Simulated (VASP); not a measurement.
# PmSe (Fm-3m) in VASP: single point with r2SCAN

Aim: the single point of PmSe with r2SCAN.

All numbers are computed with VASP 6.6.1; they aren't measurements. Logs are shortened: lines on timing, memory, paths and dates and some standing lists are left out, and cuts for length are marked.

### 1 The crystal as given

The structure is cubic, space group Fm-3m (No. 225). The conventional cell has a = 5.921 Å, b = 5.921 Å, c = 5.921 Å, α = 90.00°, β = 90.00°, γ = 90.00°. Pm (site symmetry m-3m) is surrounded by 6 Se at 2.96 Å. Around Se (site symmetry m-3m) lie 6 Pm at 2.96 Å.

The cell comes from a database or a generator and needn't be the stable form of this composition.

### 2 Single point, r2SCAN, collinear spin, ferromagnetic start

INCAR reads:

```
PREC = Accurate
ENCUT = 520
EDIFF = 1E-6
ISMEAR = -1
SIGMA = 0.05
LREAL = F
LASPH = T
NELM = 150
ALGO = Normal
ISIF = 2
LWAVE = F
LCHARG = F
ISPIN = 2
MAGMOM = 4 0
LORBIT = 11
LMAXMIX = 6
METAGGA = R2SCAN
LMIXTAU = T
NBANDS = 22
```

KPOINTS reads:

```
Automatic mesh
0
Gamma
  8 8 8
```

POSCAR reads:

```
PmSe
1.0
    0.0000000000      2.9605394209      2.9605394209
    2.9605394209      0.0000000000      2.9605394209
    2.9605394209      2.9605394209      0.0000000000
Pm Se
1 1
Direct
    0.0000000000      0.0000000000      0.0000000000
    0.5000000000      0.5000000000      0.5000000000
```

Potentials or basis: VASP PAW PBE potentials, release 64 (Pm, Se).

Launch:

```sh
$ cat potpaw_PBE.64/Pm/POTCAR potpaw_PBE.64/Se/POTCAR > POTCAR
$ mpirun -np 1 vasp_std > vasp.out
```

OUTCAR:

```text
PREC = Accurate
   ENCUT = 520
   EDIFF = 1E-6
   ISMEAR = -1
   LREAL = F
   LASPH = T
   NELM = 150
   ISIF = 2
   ISPIN = 2
   LORBIT = 11
   METAGGA = R2SCAN

 ion  position               nearest neighbor table
   1  0.000  0.000  0.000-   2 2.96   2 2.96   2 2.96   2 2.96   2 2.96   2 2.96
   2  0.500  0.500  0.500-   1 2.96   1 2.96   1 2.96   1 2.96   1 2.96   1 2.96

  LATTYP: Found a face centered cubic cell.
 ALAT       =     5.9210788418

  Lattice vectors:

 A1 = (   0.0000000000,   2.9605394209,   2.9605394209)
 A2 = (   2.9605394209,   0.0000000000,   2.9605394209)
 A3 = (   2.9605394209,   2.9605394209,   0.0000000000)

Analysis of symmetry for initial positions (statically):
=====================================================================
 Subroutine PRICEL returns:
 Original cell was already a primitive cell.

 Routine SETGRP: Setting up the symmetry group for a
 face centered cubic supercell.

 Subroutine GETGRP returns: Found 48 space group operations
 (whereof 48 operations were pure point group operations)
 out of a pool of 48 trial point group operations.

The static configuration has the point symmetry O_h .

Analysis of symmetry for dynamics (positions and initial velocities):
=====================================================================
 Subroutine PRICEL returns:
 Original cell was already a primitive cell.

 Routine SETGRP: Setting up the symmetry group for a
 face centered cubic supercell.

 Subroutine GETGRP returns: Found 48 space group operations
 (whereof 48 operations were pure point group operations)
 out of a pool of 48 trial point group operations.

The dynamic configuration has the point symmetry O_h .

Analysis of structural, dynamic, and magnetic symmetry:
=====================================================================
 Subroutine PRICEL returns:
 Original cell was already a primitive cell.

 Routine SETGRP: Setting up the symmetry group for a
 face centered cubic supercell.

 Subroutine GETGRP returns: Found 48 space group operations
 (whereof 48 operations were pure point group operations)
 out of a pool of 48 trial point group operations.

The overall configuration has the point symmetry O_h .

 Subroutine INISYM returns: Found 48 space group operations
 (whereof 48 operations are pure point group operations),
 and found     1 'primitive' translations

[... 116 lines left out ...]
  Fermi-wavevector in a.u.,A,eV,Ry     =   1.210878  2.288228 19.949212  1.466226
  Thomas-Fermi vector in A             =   2.346411
   LORBIT       =     11    0 simple, 1 ext, 2 COOP (PROOUT), +10 PAW based schemes
   METAGGA = R2SCAN    functional components
   LHFCALC =     F    Hartree Fock is set to
   AEXX    =    0.0000 exact exchange contribution
   IVDW    =     0    specifies the selected vdW correction
   LEPSILON=     F    determine dielectric tensor
   LRPA    =     F    only Hartree local field effects (RPA)
 spin polarized calculation
  energy-cutoff  :      520.00
  volume of cell :       51.90
 maximum number of plane-waves:      1411
   NGX = 15   NGY = 15   NGZ = 15

 number of electron      20.9999995 magnetization       4.7771797

 Free energy of the ion-electron system (eV)
  ---------------------------------------------------
  ext. energy  EPLUGINS =         0.00000000
  ---------------------------------------------------
  free energy    TOTEN  =       -53.43802092 eV

  energy without entropy =      -53.37339594  energy(sigma->0) =      -53.40570843

 E-fermi :   6.8144     XC(G=0): -10.6000

 val. band max:        6.8142229762   @ k =   0.3750   0.1250   0.0000
 cond. band min:       6.8147549032   @ k =   0.5000   0.1250   0.0000
 fundamental gap:      0.0005319270
 Fermi energy:         6.8143907291

 spin component 1

 k-point     1 :       0.0000    0.0000    0.0000
  band No.  band energies     occupation
      1     -33.6144      1.00000
      2     -13.4237      1.00000
      3     -13.4227      1.00000
      4     -13.4227      1.00000
      5      -8.0794      1.00000
      6       3.7512      1.00000
[... 589 lines left out ...]
     21      13.2338      0.00000
     22      15.1249      0.00000

 [... further k-points ...]

 spin component 2

 k-point     1 :       0.0000    0.0000    0.0000
  band No.  band energies     occupation
      1     -31.2105      1.00000
      2     -11.7394      1.00000
      3     -11.7394      1.00000
      4     -11.7393      1.00000
      5      -8.0574      1.00000
      6       3.9254      1.00000
[... 589 lines left out ...]
     21      14.1724      0.00000
     22      15.9826      0.00000

 [... further k-points ...]

------------------------ aborting loop because EDIFF is reached ----------------------------------------

  FORCE on cell =-STRESS in cart. coord.  units (eV):
  Direction    XX          YY          ZZ          XY          YZ          ZX
  --------------------------------------------------------------------------------------
  -------------------------------------------------------------------------------------
  Total        1.2530237      1.2530237      1.2530237      0.0000000      0.0000000     -0.0000000
  in kB       38.6836388     38.6836388     38.6836388      0.0000000      0.0000000     -0.0000000
  external PRESSURE =      38.6836388 kB  Pullay stress =       0.0000000 kB

 VOLUME and BASIS-vectors are now :
 -----------------------------------------------------------------------------
  energy-cutoff  :      520.00
  volume of cell :       51.90
      direct lattice vectors                 reciprocal lattice vectors
     0.000000000  2.960539421  2.960539421    -0.168888141  0.168888141  0.168888141
     2.960539421  0.000000000  2.960539421     0.168888141 -0.168888141  0.168888141
     2.960539421  2.960539421  0.000000000     0.168888141  0.168888141 -0.168888141

 POSITION                                       TOTAL-FORCE (eV/Angst)
 -----------------------------------------------------------------------------------
      0.00000      0.00000      0.00000         0.000000      0.000000      0.000000
      2.96054      2.96054      2.96054         0.000000      0.000000     -0.000000
 -----------------------------------------------------------------------------------
    total drift:                                0.000000     -0.000000     -0.000000

  FREE ENERGIE OF THE ION-ELECTRON SYSTEM (eV)
  ---------------------------------------------------
  free  energy   TOTEN  =       -53.4380209218 eV

  energy  without entropy=      -53.3733959362  energy(sigma->0) =      -53.40570843

 total charge

# of ion       s       p       d       f       tot
--------------------------------------------------
    1        2.012   5.572   0.413   4.437  12.435
    2        1.431   2.547   0.029   0.000   4.008
--------------------------------------------------
tot          3.443   8.119   0.443   4.437  16.442

 magnetization (x)

# of ion       s       p       d       f       tot
--------------------------------------------------
    1       -0.032   0.003   0.094   4.390   4.455
    2       -0.007  -0.067   0.013   0.000  -0.061
--------------------------------------------------
tot         -0.039  -0.064   0.107   4.390   4.394
```

OSZICAR:

```text
N       E                     dE             d eps       ncg     rms          rms(c)
DAV:   1     0.130055295656E+03    0.13006E+03   -0.88475E+03  2662   0.137E+03
DAV:   2    -0.314428804388E+02   -0.16150E+03   -0.14484E+03  2880   0.244E+02
[... 14 lines left out ...]
DAV:  17    -0.534380841605E+02   -0.37753E-03   -0.55055E-04  3644   0.167E-01    0.336E-01
DAV:  18    -0.534380274180E+02    0.56742E-04   -0.70080E-04  3428   0.178E-01    0.122E-01
DAV:  19    -0.534380106683E+02    0.16750E-04   -0.12703E-04  3976   0.709E-02    0.442E-02
DAV:  20    -0.534380192992E+02   -0.86310E-05   -0.11627E-05  3538   0.300E-02    0.247E-02
DAV:  21    -0.534380206679E+02   -0.13687E-05   -0.62566E-06  3532   0.211E-02    0.793E-03
DAV:  22    -0.534380209218E+02   -0.25396E-06   -0.35756E-07  1656   0.467E-03
   1 F= -.53438021E+02 E0= -.53405708E+02  d E =-.646250E-01  mag=     4.7775
```

It took 2.7 min on 1 thread of Intel Xeon Platinum 8559C (Emerald Rapids), shared host; peak memory 0.26 GiB.

Results:

```yaml
Free_energy: -53.4380 eV
Pressure: 3.9 GPa
Band_gap_on_the_k_mesh: none (metal or under the smearing width)
Net_moment: 4.78 μB per cell
Site_moments: Pm +4.46; Se -0.06 μB
Valence_electrons_inside_the_program's_atomic_spheres: Pm 12.44; Se 4.01
```

Caveat: the magnetic or orbital state may not be the lowest; the PAW data sets were made with another functional, which shifts forces and pressure a little; spin-orbit coupling is left out, which moves the levels of the heavy elements; without U or exact exchange the f levels are misplaced, which can close gaps and shift moments and volumes. The state reached can hang on the start; a lower one may exist.
